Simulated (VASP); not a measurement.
# V2O5 in VASP: single point with PBEsol+D3(BJ)+U

Aim: the single point of V2O5 with PBEsol+D3(BJ)+U.

Program: VASP 6.6.1. These are calculated values, not measurements. Logs are shortened: lines on timing, memory, paths and dates and some standing lists are left out, and cuts for length are marked.

**1. The cell of the first run**

The cell holds a slab with vacuum, 14 atoms: a = 6.290 Å, b = 6.597 Å, c = 19.595 Å, α = 90.00°, β = 90.00°, γ = 75.91°.

**2. Single point, PBEsol+D3(BJ)+U, collinear spin, ferromagnetic start**

The input, INCAR:

```
SYSTEM = V2O5
PREC = Accurate
ENCUT = 520
EDIFF = 1E-7
ISMEAR = -1
SIGMA = 0.02
LREAL = .False.
LASPH = .True.
NELM = 150
ALGO = Normal
ISIF = 2
LWAVE = .False.
LCHARG = .True.
ISPIN = 2
MAGMOM = 0 0 0 0 0 0 0 0 0 0 2 2 2 2
LORBIT = 11
LMAXMIX = 4
LDAU = .True.
LDAUTYPE = 2
LDAUL = -1 2
LDAUU = 0 3.25
LDAUJ = 0 0
LDAUPRINT = 1
GGA = PS
IVDW = 12
LVHAR = .True.
NBANDS = 73
KPAR = 4
```

The input, KPOINTS:

```
Automatic mesh
0
Gamma
  4 4 1
  0 0 0
```

The input, POSCAR:

```
V2O5
1.0
    6.2899000000      0.0000000000      0.0000000000
    1.6056720000      6.3988500000      0.0000000000
    0.0000000000      0.0000000000     19.5947179511
O V
10 4
Direct
    0.4823627090      0.2903997830      0.6172437890
    0.1384892690      0.8632315300      0.5975374130
    0.1157369090      0.2959413790      0.5390653800
    0.4609363660      0.9862109520      0.5134002050
    0.3644306290      0.5632298410      0.5092841160
    0.7850689730      0.6462179500      0.4907158840
    0.6885632360      0.2232368390      0.4865997950
    0.0337626930      0.9135064120      0.4609346200
    0.0110103330      0.3462162610      0.4024625870
    0.6671368930      0.9190480080      0.3827562110
    0.4105489390      0.2908117680      0.5389340690
    0.2478645330      0.8334866050      0.5227654350
    0.9016350690      0.3759611870      0.4772345650
    0.7389506630      0.9186360230      0.4610659310
```

Potentials or basis: VASP PAW PBE potentials, release 64 (O, V_sv).

The run is started by

```console
cat potpaw_PBE.64/O/POTCAR potpaw_PBE.64/V_sv/POTCAR > POTCAR
mpirun -np 4 vasp_std > vasp.out
```

OUTCAR:

```text
SYSTEM = V2O5
   PREC = Accurate
   ENCUT = 520
   EDIFF = 1E-7
   ISMEAR = -1
   LREAL = .False.
   LASPH = .True.
   NELM = 150
   ISIF = 2
   ISPIN = 2
   LORBIT = 11
   GGA = PS
   IVDW = 12
 IVDW          = 12

 ion  position               nearest neighbor table
   1  0.482  0.290  0.617-  11 1.60
   2  0.138  0.863  0.598-  12 1.61
   3  0.116  0.296  0.539-  13 1.79  11 1.85
   4  0.461  0.986  0.513-  12 1.87  14 1.98  11 2.02
   5  0.364  0.563  0.509-  12 1.77  11 1.84
   6  0.785  0.646  0.491-  13 1.77  14 1.84
   7  0.689  0.223  0.487-  13 1.87  11 1.98  14 2.02
   8  0.034  0.914  0.461-  12 1.79  14 1.85
   9  0.011  0.346  0.402-  13 1.61
  10  0.667  0.919  0.383-  14 1.60
  11  0.411  0.291  0.539-   1 1.60   5 1.84   3 1.85   7 1.98   4 2.02
  12  0.248  0.833  0.523-   2 1.61   5 1.77   8 1.79   4 1.87
  13  0.902  0.376  0.477-   9 1.61   6 1.77   3 1.79   7 1.87
  14  0.739  0.919  0.461-  10 1.60   6 1.84   8 1.85   4 1.98   7 2.02

  LATTYP: Found a simple monoclinic cell.
 ALAT       =     6.2899000000
 B/A-ratio  =     3.1152670076
 C/A-ratio  =     1.0488611158
 COS(beta)  =    -0.2433857281

  Lattice vectors:

 A1 = (   6.2899000000,   0.0000000000,   0.0000000000)
 A2 = (   0.0000000000,   0.0000000000,  19.5947179511)
 A3 = (  -1.6056720000,  -6.3988500000,   0.0000000000)

Analysis of symmetry for initial positions (statically):
=====================================================================
 Subroutine PRICEL returns:
 Original cell was already a primitive cell.

 Routine SETGRP: Setting up the symmetry group for a
 simple monoclinic supercell.

 Subroutine GETGRP returns: Found  2 space group operations
 (whereof  1 operations were pure point group operations)
 out of a pool of  4 trial point group operations.

The static configuration has the point symmetry C_1 .
 The point group associated with its full space group is S_2 .

Analysis of symmetry for dynamics (positions and initial velocities):
=====================================================================
 Subroutine PRICEL returns:
 Original cell was already a primitive cell.

 Routine SETGRP: Setting up the symmetry group for a
 simple monoclinic supercell.

 Subroutine GETGRP returns: Found  2 space group operations
 (whereof  1 operations were pure point group operations)
 out of a pool of  4 trial point group operations.

[... 326 lines left out ...]
      5     -44.8827      1.00000
      6     -44.8817      1.00000
[... 699 lines left out ...]
     67      -2.0672      0.00000
     68      -1.8916      0.00000
 Fermi energy:        -5.9904797686

 spin component 2

 k-point     1 :       0.0000    0.0000    0.0000
  band No.  band energies     occupation
      1     -70.8723      1.00000
      2     -70.8681      1.00000
      3     -70.4653      1.00000
      4     -70.4651      1.00000
      5     -44.8827      1.00000
      6     -44.8817      1.00000
[... 699 lines left out ...]
     67      -2.0672      0.00000
     68      -1.8916      0.00000
 [bands above 68 left out]

------------------------ aborting loop because EDIFF is reached ----------------------------------------

 Edisp (eV)   -0.91905

 E8    (eV) :    -0.5697

  FORCE on cell =-STRESS in cart. coord.  units (eV):
  Direction    XX          YY          ZZ          XY          YZ          ZX
  --------------------------------------------------------------------------------------
  -------------------------------------------------------------------------------------
  Total      -6.79705    -6.84830    -7.67723     0.21115    -0.24809     0.22703
  in kB     -13.80849   -13.91261   -15.59661     0.42897    -0.50400     0.46123
  external pressure =      -14.44 kB  Pullay stress =        0.00 kB

 VOLUME and BASIS-vectors are now :
 -----------------------------------------------------------------------------
  energy-cutoff  :      520.00
  volume of cell :      788.65
      direct lattice vectors                 reciprocal lattice vectors
     6.289900000  0.000000000  0.000000000     0.158985040 -0.039894329  0.000000000
     1.605672000  6.398850000  0.000000000     0.000000000  0.156278081  0.000000000
     0.000000000  0.000000000 19.594717951     0.000000000  0.000000000  0.051034161

 POSITION                                       TOTAL-FORCE (eV/Angst)
 -----------------------------------------------------------------------------------
      3.50030      1.85822     12.09472        -0.330841     -0.010975     -1.015543
      2.25715      5.52369     11.70858         0.479909     -0.106178     -0.947420
      1.20316      1.89368     10.56283         0.098335      0.089664     -0.313095
      4.48277      6.31062     10.05993        -0.042623      0.015231     -0.055727
      3.19659      3.60402      9.97928        -0.101459      0.033474      0.162411
      5.97562      4.13505      9.61544         0.101459     -0.033474     -0.162411
      4.68944      1.42846      9.53479         0.042623     -0.015231      0.055727
      1.67916      5.84539      9.03188        -0.098335     -0.089664      0.313095
      0.62516      2.21539      7.88614        -0.479909      0.106178      0.947420
      5.67191      5.88085      7.50000         0.330841      0.010975      1.015543
      3.04926      1.86086     10.56026         0.079723      0.016361      0.578787
      2.89735      5.33336     10.24344        -0.338315      0.027557      0.506735
      6.27486      2.40572      9.35128         0.338315     -0.027557     -0.506735
      6.12295      5.87821      9.03446        -0.079723     -0.016361     -0.578787
 -----------------------------------------------------------------------------------
    total drift:                                0.000052      0.000002     -0.000022

  FREE ENERGIE OF THE ION-ELECTRON SYSTEM (eV)
  ---------------------------------------------------
  free  energy   TOTEN  =      -109.1012079065 eV

  energy  without entropy=     -109.1012079065  energy(sigma->0) =     -109.10120791

 total charge

# of ion       s       p       d       tot
------------------------------------------
    1        1.613   3.295   0.000   4.909
    2        1.609   3.307   0.000   4.916
    3        1.576   3.430   0.000   5.006
    4        1.559   3.475   0.000   5.033
    5        1.573   3.443   0.000   5.016
    6        1.573   3.443   0.000   5.016
    7        1.559   3.475   0.000   5.033
    8        1.576   3.430   0.000   5.006
    9        1.609   3.307   0.000   4.916
   10        1.613   3.295   0.000   4.909
   11        2.355   6.389   3.050  11.795
   12        2.376   6.397   3.146  11.918
   13        2.376   6.397   3.146  11.918
   14        2.355   6.389   3.050  11.795
--------------------------------------------------
tot         25.320  59.474  12.392  97.186

 magnetization (x)

# of ion       s       p       d       tot
------------------------------------------
    1        0.000   0.000   0.000   0.000
    2        0.000  -0.000   0.000  -0.000
    3        0.000   0.000   0.000   0.000
    4        0.000   0.000   0.000   0.000
    5        0.000   0.000   0.000   0.000
    6        0.000   0.000   0.000   0.000
    7        0.000   0.000   0.000   0.000
    8        0.000   0.000   0.000   0.000
    9        0.000  -0.000   0.000  -0.000
   10        0.000   0.000   0.000   0.000
   11       -0.000   0.000  -0.000  -0.000
   12        0.000   0.000   0.000   0.000
   13        0.000   0.000   0.000   0.000
   14       -0.000   0.000  -0.000  -0.000
--------------------------------------------------
tot          0.000   0.000  -0.000   0.000
```

OSZICAR:

```text
N       E                     dE             d eps       ncg     rms          rms(c)
DAV:   1     0.119244757643E+04    0.11924E+04   -0.56688E+04  3696   0.124E+03
DAV:   2     0.336478747535E+02   -0.11588E+04   -0.11277E+04  3920   0.349E+02
DAV:   3    -0.144309433385E+03   -0.17796E+03   -0.17653E+03  3359   0.135E+02
[... 29 lines left out ...]
DAV:  33    -0.108182152332E+03   -0.21081E-05   -0.13619E-07  2432   0.265E-03    0.929E-04
DAV:  34    -0.108182152515E+03   -0.18263E-06   -0.36430E-08  2120   0.798E-04    0.457E-04
DAV:  35    -0.108182152735E+03   -0.22019E-06   -0.14698E-08  1952   0.548E-04    0.177E-04
DAV:  36    -0.108182153013E+03   -0.27799E-06   -0.15803E-08  2072   0.689E-04    0.603E-04
DAV:  37    -0.108182153162E+03   -0.14920E-06   -0.86704E-09  1912   0.786E-04    0.137E-04
DAV:  38    -0.108182153230E+03   -0.67550E-07   -0.26286E-09  1880   0.179E-04
   1 F= -.10910121E+03 E0= -.10910121E+03  d E =-.519790E-14  mag=     0.0000
```

stdout:

```text
POSCAR found type information on POSCAR O V
 POSCAR found :  2 types and      14 ions
 scaLAPACK will be used
 -----------------------------------------------------------------------------
|                                                                             |
|                                                                             |
|     You enforced a specific xc type in the INCAR file but a different       |
|     I HOPE YOU KNOW WHAT YOU ARE DOING!                                     |
|                                                                             |
 -----------------------------------------------------------------------------

 LDA part: xc-table for (Slater+PW92), standard interpolation
 POSCAR, INCAR and KPOINTS ok, starting setup
 FFT: planning ... GRIDC
 FFT: planning ... GRID_SOFT
 FFT: planning ... GRID
 WAVECAR not read
 entering main loop
```

It took 12 min on 4 MPI ranks of Intel Xeon 6975P-C (Granite Rapids), shared host; peak memory 1.5 GiB.

What came out:

* Free energy: -109.1012 eV
* Largest force: 1.068 eV/Å
* Band gap on the k mesh: 2.45 eV
* Net moment: 0.00 μB per cell
* Valence electrons inside the program's atomic spheres: O 4.91, 4.92, 5.01, 5.03, 5.02 (each value once); V 11.79, 11.92 (each value once)
* Dispersion energy per atom: -0.066 eV

Forces on the atoms (eV/Å):
```
O   -0.331 -0.011 -1.016
O    0.480 -0.106 -0.947
O    0.098  0.090 -0.313
O   -0.043  0.015 -0.056
O   -0.101  0.033  0.162
O    0.101 -0.033 -0.162
O    0.043 -0.015  0.056
O   -0.098 -0.090  0.313
O   -0.480  0.106  0.947
O    0.331  0.011  1.016
V    0.080  0.016  0.579
V   -0.338  0.028  0.507
V    0.338 -0.028 -0.507
V   -0.080 -0.016 -0.579
```

Eigenvalues of the final occupation matrices:
| site | spin | trace | eigenvalues |
| --- | --- | --- | --- |
| site 11 d | 1 | 1.55 | 0.14 0.29 0.30 0.34 0.48 |
| site 11 d | 2 | 1.55 | 0.14 0.29 0.30 0.34 0.48 |
| site 12 d | 1 | 1.60 | 0.23 0.24 0.32 0.34 0.48 |
| site 12 d | 2 | 1.60 | 0.23 0.24 0.32 0.34 0.48 |
| site 13 d | 1 | 1.60 | 0.23 0.24 0.32 0.34 0.48 |
| site 13 d | 2 | 1.60 | 0.23 0.24 0.32 0.34 0.48 |
| site 14 d | 1 | 1.55 | 0.14 0.29 0.30 0.34 0.48 |
| site 14 d | 2 | 1.55 | 0.14 0.29 0.30 0.34 0.48 |

Caveat: there is no dipole correction, which matters where the two faces differ; the moments typed at the start vanished in this run; the PAW data sets were made with another functional, which shifts forces and pressure a little.
